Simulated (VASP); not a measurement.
# What goes wrong when SrZn2Ge2 is relaxed with a bad input, part 2 of 2

Some relaxations of SrZn2Ge2 get a fault in the input on purpose. Which of them show, and how? The starting structure is a cell with measured lattice constants from the literature and the atomic positions of a computed structure of the Materials Project. The first relaxation on each setting starts from this cell expanded by 3 % in volume.

VASP 6.6.1.

Results so far: reference 19.82 Å³ an atom; a k mesh far too coarse 23.41 Å³ an atom.

### 5. Relaxation with low precision and a small cutoff

Level of this step: PBEsol; plane waves and PAW (Sr_sv, Ge_d, Zn) (VASP).

A slip made on purpose: low precision and a small cutoff. Against step 2 the input has PREC = Low and ENCUT = 250 (also changed: NELM).

Contents of INCAR:

```
SYSTEM = SrZn2Ge2
PREC = Low
ENCUT = 250
EDIFF = 1E-06
NELM = 60
ISMEAR = 1
SIGMA = 0.15
LREAL = .FALSE.
ALGO = Normal
GGA = PS
NBANDS = 38
LORBIT = 11
LWAVE = .FALSE.
LCHARG = .FALSE.
KPAR = 8
IBRION = 2
NSW = 50
ISIF = 3
EDIFFG = -0.006
```

Contents of POSCAR:

```
SrZn2Ge2
1.0
   -2.2172390376      2.2172390376      5.3686370866
    2.2172390376     -2.2172390376      5.3686370866
    2.2172390376      2.2172390376     -5.3686370866
Sr Ge Zn
1 2 2
Direct
    0.0000000000      0.0000000000      0.0000000000
    0.3795852700      0.3795852700      0.0000000000
    0.6204147300      0.6204147300      0.0000000000
    0.7500000000      0.2500000000      0.5000000000
    0.2500000000      0.7500000000      0.5000000000
```

Contents of KPOINTS:

```
Automatic mesh
0
Gamma
10 10 10
0 0 0
```

The projector-augmented-wave data sets are Sr_sv, Ge_d and Zn (PBE family, release 64).

On the command line:

```bash
> mpirun -np 8 vasp_std
```

Log:

```text
[... set-up lines as in an earlier step ...]
 entering main loop
       N       E                     dE             d eps       ncg     rms          rms(c)
DAV:   1     0.426036856961E+03    0.42604E+03   -0.20113E+04  8662   0.204E+03
DAV:   2     0.392382194093E+02   -0.38680E+03   -0.37436E+03  7770   0.530E+02
DAV:   3    -0.153553649057E+02   -0.54594E+02   -0.54004E+02  8642   0.143E+02
DAV:   4    -0.174001503214E+02   -0.20448E+01   -0.20359E+01 10256   0.296E+01
[...]
DAV:  11    -0.165824192968E+02   -0.12091E-04   -0.11891E-04 10344   0.676E-02    0.161E-02
DAV:  12    -0.165824210577E+02   -0.17608E-05   -0.10145E-05  8096   0.166E-02    0.774E-03
DAV:  13    -0.165824216011E+02   -0.54342E-06   -0.13524E-06  6544   0.829E-03
   1 F= -.16582422E+02 E0= -.16582162E+02  d E =-.165824E+02
[... from here on, the cycles between the ionic steps are left out ...]
   2 F= -.16205872E+02 E0= -.16205399E+02  d E =0.376549E+00
   3 F= -.17125201E+02 E0= -.17124861E+02  d E =-.542779E+00
   4 F= -.17125606E+02 E0= -.17125259E+02  d E =-.543185E+00
   5 F= -.17125416E+02 E0= -.17125062E+02  d E =-.542994E+00
   6 F= -.17126670E+02 E0= -.17126329E+02  d E =-.125411E-02
   7 F= -.17126685E+02 E0= -.17126343E+02  d E =-.126921E-02
   8 F= -.17126770E+02 E0= -.17126426E+02  d E =-.856915E-04
   9 F= -.17126738E+02 E0= -.17126395E+02  d E =-.530679E-04
  10 F= -.17126763E+02 E0= -.17126419E+02  d E =-.784374E-04
  11 F= -.17126762E+02 E0= -.17126418E+02  d E =-.771257E-04
  12 F= -.17126763E+02 E0= -.17126419E+02  d E =-.782759E-04
[...]
reached required accuracy - stopping structural energy minimisation
```

It took 66 s on 8 MPI ranks of Intel Xeon 6975P-C (Granite Rapids), shared host; peak memory 1.7 GiB; 5.7 min of CPU time.

Parts of OUTCAR (step 5):

```text
  Total       -0.0291395     -0.0291395     -0.0186341      0.0000000     -0.0000000      0.0000000
  in kB       -0.4988445     -0.4988445     -0.3189999      0.0000000     -0.0000000      0.0000000
  external PRESSURE =      -0.4388963 kB  Pullay stress =       0.0000000 kB

 POSITION                                       TOTAL-FORCE (eV/Angst)
 -----------------------------------------------------------------------------------
      2.13215      2.13215     -5.14671         0.000000     -0.000000     -0.000000
      0.00000      0.00000      3.91255         0.000000      0.000000      0.005776
      0.00000      0.00000      6.38088        -0.000000      0.000000     -0.005776
      0.00000      2.13215      2.57336         0.000000     -0.000000      0.000000
      2.13215      0.00000      2.57336         0.000000     -0.000000      0.000000
 -----------------------------------------------------------------------------------
    total drift:                                0.000000      0.000000     -0.000000

  FREE ENERGIE OF THE ION-ELECTRON SYSTEM (eV)
  ---------------------------------------------------
  free  energy   TOTEN  =       -17.1267629958 eV

  energy  without entropy=      -17.1257317075  energy(sigma->0) =      -17.12641923

[... 2 parts as in an earlier step ...]

[... 2 further parts left out ...]
[key lines of the parts left out:]
E-fermi :   5.2133
```

With low precision and a small cutoff the cell ends at 18.718 Å³ an atom, -5.54 % from the reference.

### 6. Relaxation with too few ionic steps

A slip made on purpose: too few ionic steps. Against step 2 the input has NSW = 2 (also changed: NELM).

INCAR, as its differences from that of step 5:

```diff
@@ -1,4 +1,4 @@
 SYSTEM = SrZn2Ge2
-PREC = Low
-ENCUT = 250
+PREC = Accurate
+ENCUT = 450
 EDIFF = 1E-06
@@ -16,3 +16,3 @@
 IBRION = 2
-NSW = 50
+NSW = 2
 ISIF = 3
```

POSCAR is that of step 5.

KPOINTS is that of step 5.

On the command line:

```bash
> mpirun -np 8 vasp_std
```

Log:

```text
[... set-up lines as in an earlier step ...]
 entering main loop
       N       E                     dE             d eps       ncg     rms          rms(c)
DAV:   1     0.555687278819E+03    0.55569E+03   -0.27639E+04  8918   0.323E+03
DAV:   2     0.741382389327E+02   -0.48155E+03   -0.46558E+03  7752   0.773E+02
DAV:   3    -0.126203062201E+02   -0.86759E+02   -0.85382E+02  8364   0.204E+02
DAV:   4    -0.174073301457E+02   -0.47870E+01   -0.47470E+01 10136   0.517E+01
[...]
DAV:  11    -0.167726618468E+02   -0.11723E-04   -0.15200E-04  9736   0.983E-02    0.163E-02
DAV:  12    -0.167726636800E+02   -0.18332E-05   -0.15379E-05  8536   0.274E-02    0.787E-03
DAV:  13    -0.167726642151E+02   -0.53506E-06   -0.22062E-06  7556   0.125E-02
   1 F= -.16772664E+02 E0= -.16772397E+02  d E =-.167727E+02
[...]
N       E                     dE             d eps       ncg     rms          rms(c)
DAV:   1    -0.203151002481E+02   -0.35424E+01   -0.45717E+01  9164   0.818E+01    0.136E+01
DAV:   2    -0.174964655277E+02    0.28186E+01   -0.12496E+01  9290   0.593E+01    0.505E+00
DAV:   3    -0.170010988368E+02    0.49537E+00   -0.11730E+00 10898   0.144E+01    0.272E+00
DAV:   4    -0.168575032803E+02    0.14360E+00   -0.32028E-01 11376   0.358E+00    0.122E+00
[...]
DAV:   8    -0.168461064394E+02   -0.19309E-04   -0.30826E-04  9354   0.107E-01    0.489E-02
DAV:   9    -0.168460905578E+02    0.15882E-04   -0.48086E-05 11082   0.929E-02    0.125E-02
DAV:  10    -0.168460902276E+02    0.33026E-06   -0.87805E-06  8706   0.154E-02
   2 F= -.16846090E+02 E0= -.16845800E+02  d E =-.734260E-01
 trial-energy change:   -0.073426  1 .order   -0.069720   -0.153573    0.014132
 step:   0.9249(harm=  0.9157)  dis= 0.00286  next Energy=   -16.846619 (dE=-0.740E-01)
```

Elapsed: 2.1 min, on 8 MPI ranks; peak memory 4.4 GiB.

OUTCAR, selected parts (step 6):

```text
  Total        0.3029433      0.3029433      0.0355197      0.0000000      0.0000000      0.0000000
  in kB        4.9173892      4.9173892      0.5765575      0.0000000      0.0000000      0.0000000
  external PRESSURE =       3.4704453 kB  Pullay stress =       0.0000000 kB

 POSITION                                       TOTAL-FORCE (eV/Angst)
 -----------------------------------------------------------------------------------
      0.00000      0.00000     10.48330         0.000000      0.000000      0.000000
      2.16972      2.16972     -1.26536        -0.000000     -0.000000      0.049870
      2.16972      2.16972      1.26536         0.000000      0.000000     -0.049870
      0.00000      2.16972      2.62083         0.000000      0.000000     -0.000000
      2.16972      0.00000      2.62083         0.000000      0.000000      0.000000
 -----------------------------------------------------------------------------------
    total drift:                                0.000000     -0.000000     -0.000000

  FREE ENERGIE OF THE ION-ELECTRON SYSTEM (eV)
  ---------------------------------------------------
  free  energy   TOTEN  =       -16.8460902276 eV

  energy  without entropy=      -16.8452183820  energy(sigma->0) =      -16.84579961

[... 1 part as in an earlier step ...]

[... 2 further parts left out ...]
[key lines of the parts left out:]
E-fermi :   4.7549
```

The relaxation used up its 2 ionic steps (NSW) before forces and stress met EDIFFG.

### 7. All runs side by side

| run | ended | volume (Å³/atom) | change (%) | pressure left (GPa) | core minutes |
| --- | --- | --- | --- | --- | --- |
| reference | converged | 19.815 | - | -0.02 | 63.1 |
| one electron too many | cut off by time | - | - | - | 54.3 |
| a k mesh far too coarse | converged | 23.407 | 18.12 | 0.02 | 2.67 |
| low precision and a small cutoff | converged | 18.718 | -5.54 | -0.04 | 8.8 |
| too few ionic steps | not converged | - | - | - | 16.7 |

Core minutes are wall time times ranks, summed over the relaxations behind a row (those for a bulk modulus apart), on shared hosts.

### 8. What came out

```
volume of the reference                                        : 19.82 Å³/atom
volume against the reference, a k mesh far too coarse          : +18.12 %
volume against the reference, low precision and a small cutoff : -5.54 %
run with one electron too many                                 : cut off by time
run with too few ionic steps                                   : not converged
```

The run with too few ionic steps didn't converge. The run with one electron too many was cut off by time, so it gives no result to compare. The log of the run with one electron too many holds a warning on the charge density. Finished, but with signs in the output that stand out against the reference: a k mesh far too coarse, with the volume changed by +18.1 %, a by +17.1 % and c by -13.9 % (signs: 4.7 GPa at the first ionic step (of the first relaxations, not shown; reference: -3.5 GPa) and a large entropy term in the energy); low precision and a small cutoff, with the volume changed by -5.5 % (signs: -14.2 GPa at the first ionic step (of the first relaxations, not shown; reference: -3.5 GPa)). The reference was restarted once and the runs with a slip weren't, so their cells may not have settled fully. Further runs on this material are not shown.

[Lines on the potential files, build, host, timing and source positions are cut from VASP's logs without a mark.]

[Logs are printed without paths, hosts, clocks, repeated set-up lines and the standing remarks that a program may print on its own settings, such as how far it seeks lower states.]

[Hosts, paths, dates, database ids (printed as entryN), source tags and the programs' standing remarks are cut or masked in the printed files.]
